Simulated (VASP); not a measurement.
# CrB2 (P6/mmm) in VASP: notebook, part 2 of 2

VASP 6.6.1. The steps go on from the part before.

## 3. Single point, PBEsol, collinear spin, antiferromagnetic start

Input file INCAR:

```
SYSTEM = CrB2
ALGO = Normal
EDIFF = 1E-6
ENCUT = 500
GGA = PS
GGA_COMPAT = .FALSE.
ISIF = 2
ISMEAR = 0
ISPIN = 2
LASPH = .TRUE.
LCHARG = .FALSE.
LMAXMIX = 4
LORBIT = 11
LREAL = .FALSE.
LWAVE = .FALSE.
MAGMOM = 1.14 -1.14 0 0 0 0
NBANDS = 31
NELM = 200
PREC = Accurate
SIGMA = 0.1
```

Input file KPOINTS:

```
k-points
0
G
  15 15 6
  0 0 0
```

Input file POSCAR:

```
CrB2
1.0
    2.9845224786      0.0000000000      0.0000000000
   -1.4922612393      2.5846722846      0.0000000000
    0.0000000000      0.0000000000      5.7568119705
Cr B
2 4
Direct
    0.0000000000      0.0000000000      0.0000000000
    0.0000000000      0.0000000000      0.5000000000
    0.3333333333      0.6666666667      0.2499973703
    0.6666666667      0.3333333333      0.2499973703
    0.3333333333      0.6666666667      0.7500026297
    0.6666666667      0.3333333333      0.7500026297
```

Potentials or basis: VASP PAW PBE potentials, release 64 (Cr_pv, B).

Run with:

```sh
> cat potpaw_PBE.64/Cr_pv/POTCAR potpaw_PBE.64/B/POTCAR > POTCAR
> mpirun -np 1 vasp_std > vasp.out
```

OUTCAR:

```text
SYSTEM = CrB2
   EDIFF = 1E-6
   ENCUT = 500
   GGA = PS
   ISIF = 2
   ISMEAR = 0
   ISPIN = 2
   LASPH = .TRUE.
   LORBIT = 11
   LREAL = .FALSE.
   NELM = 200
   PREC = Accurate

 ion  position               nearest neighbor table
   1  0.000  0.000  0.000-   3 2.25   4 2.25   5 2.25   6 2.25   3 2.25   5 2.25   4 2.25   6 2.25
                             4 2.25   6 2.25   3 2.25   5 2.25   2 2.88   2 2.88
   2  0.000  0.000  0.500-   3 2.25   4 2.25   5 2.25   6 2.25   3 2.25   5 2.25   4 2.25   6 2.25
                             4 2.25   6 2.25   3 2.25   5 2.25   1 2.88   1 2.88
   3  0.333  0.667  0.250-   4 1.72   4 1.72   4 1.72   1 2.25   1 2.25   1 2.25   2 2.25   2 2.25
                             2 2.25
   4  0.667  0.333  0.250-   3 1.72   3 1.72   3 1.72   1 2.25   1 2.25   1 2.25   2 2.25   2 2.25
                             2 2.25
   5  0.333  0.667  0.750-   6 1.72   6 1.72   6 1.72   1 2.25   1 2.25   1 2.25   2 2.25   2 2.25
                             2 2.25
   6  0.667  0.333  0.750-   5 1.72   5 1.72   5 1.72   1 2.25   1 2.25   1 2.25   2 2.25   2 2.25
                             2 2.25
[... 7 lines left out ...]
 A1 = (   2.9845224786,   0.0000000000,   0.0000000000)
 A2 = (  -1.4922612393,   2.5846722846,   0.0000000000)
 A3 = (   0.0000000000,   0.0000000000,   5.7568119705)

Analysis of symmetry for initial positions (statically):
[... 1833 lines left out ...]

 VOLUME and BASIS-vectors are now :
 -----------------------------------------------------------------------------
  energy-cutoff  :      500.00
  volume of cell :       44.41
      direct lattice vectors                 reciprocal lattice vectors
     2.984522479  0.000000000  0.000000000     0.335061976  0.193448122  0.000000000
    -1.492261239  2.584672285  0.000000000     0.000000000  0.386896244  0.000000000
     0.000000000  0.000000000  5.756811971     0.000000000  0.000000000  0.173707254

 POSITION                                       TOTAL-FORCE (eV/Angst)
 -----------------------------------------------------------------------------------
      0.00000      0.00000      0.00000        -0.000000      0.000000     -0.000000
      0.00000      0.00000      2.87841        -0.000000      0.000000      0.000000
     -0.00000      1.72311      1.43919         0.000000     -0.000000     -0.000000
      1.49226      0.86156      1.43919        -0.000000      0.000000     -0.000000
     -0.00000      1.72311      4.31762         0.000000     -0.000000     -0.000000
      1.49226      0.86156      4.31762        -0.000000      0.000000     -0.000000
 -----------------------------------------------------------------------------------
    total drift:                               -0.000000      0.000000      0.000000

  FREE ENERGIE OF THE ION-ELECTRON SYSTEM (eV)
  ---------------------------------------------------
  free  energy   TOTEN  =       -50.9438543666 eV

  energy  without entropy=      -50.9158540547  energy(sigma->0) =      -50.92985421

 total charge

# of ion       s       p       d       tot
------------------------------------------
    1        0.293   6.397   4.470  11.160
    2        0.293   6.397   4.470  11.160
    3        0.684   1.355   0.000   2.039
    4        0.684   1.355   0.000   2.039
    5        0.684   1.355   0.000   2.039
    6        0.684   1.355   0.000   2.039
--------------------------------------------------
tot          3.322  18.212   8.940  30.475

 magnetization (x)

# of ion       s       p       d       tot
------------------------------------------
    1        0.008   0.009   1.107   1.124
    2       -0.008  -0.009  -1.107  -1.124
    3        0.000   0.000   0.000   0.000
    4        0.000   0.000   0.000   0.000
    5        0.000   0.000   0.000   0.000
    6        0.000   0.000   0.000   0.000
--------------------------------------------------
tot          0.000   0.000   0.000   0.000
```

Wall time 10 min (1 thread of Oxide Virtual Turin-like, shared host); peak memory 0.29 GiB.

Results:

- Free energy: -50.9439 eV
- Pressure: 0.3 GPa
- Band gap on the k mesh: zero (filled and empty bands overlap)
- Net moment: 0.00 μB per cell
- Site moments: Cr +1.12, -1.12; B +0.00 μB
- Valence electrons inside the program's atomic spheres: Cr 11.16; B 2.04

Levels at points of the mesh, in eV from the Fermi level:
Spin up:
```tsv
k point	band 16	band 17	band 18	band 19	band 20	band 21
(0.00, 0.00, 0.00)	-1.35	-1.35	-1.27	-1.27	-0.09	-0.09
(0.00, 0.00, 0.50)	-1.85	-1.18	-1.18	-0.99	0.02	1.18
```
Spin down:
| k point | band 16 | band 17 | band 18 | band 19 | band 20 | band 21 |
| --- | --- | --- | --- | --- | --- | --- |
| (0.00, 0.00, 0.00) | -1.35 | -1.35 | -1.27 | -1.27 | -0.09 | -0.09 |
| (0.00, 0.00, 0.50) | -1.85 | -1.19 | -1.19 | -0.99 | 0.02 | 1.18 |

Caveat: the antiferromagnetic order is the one typed at the start, and another may lie lower; the PAW data sets were made with another functional, which shifts forces and pressure a little.
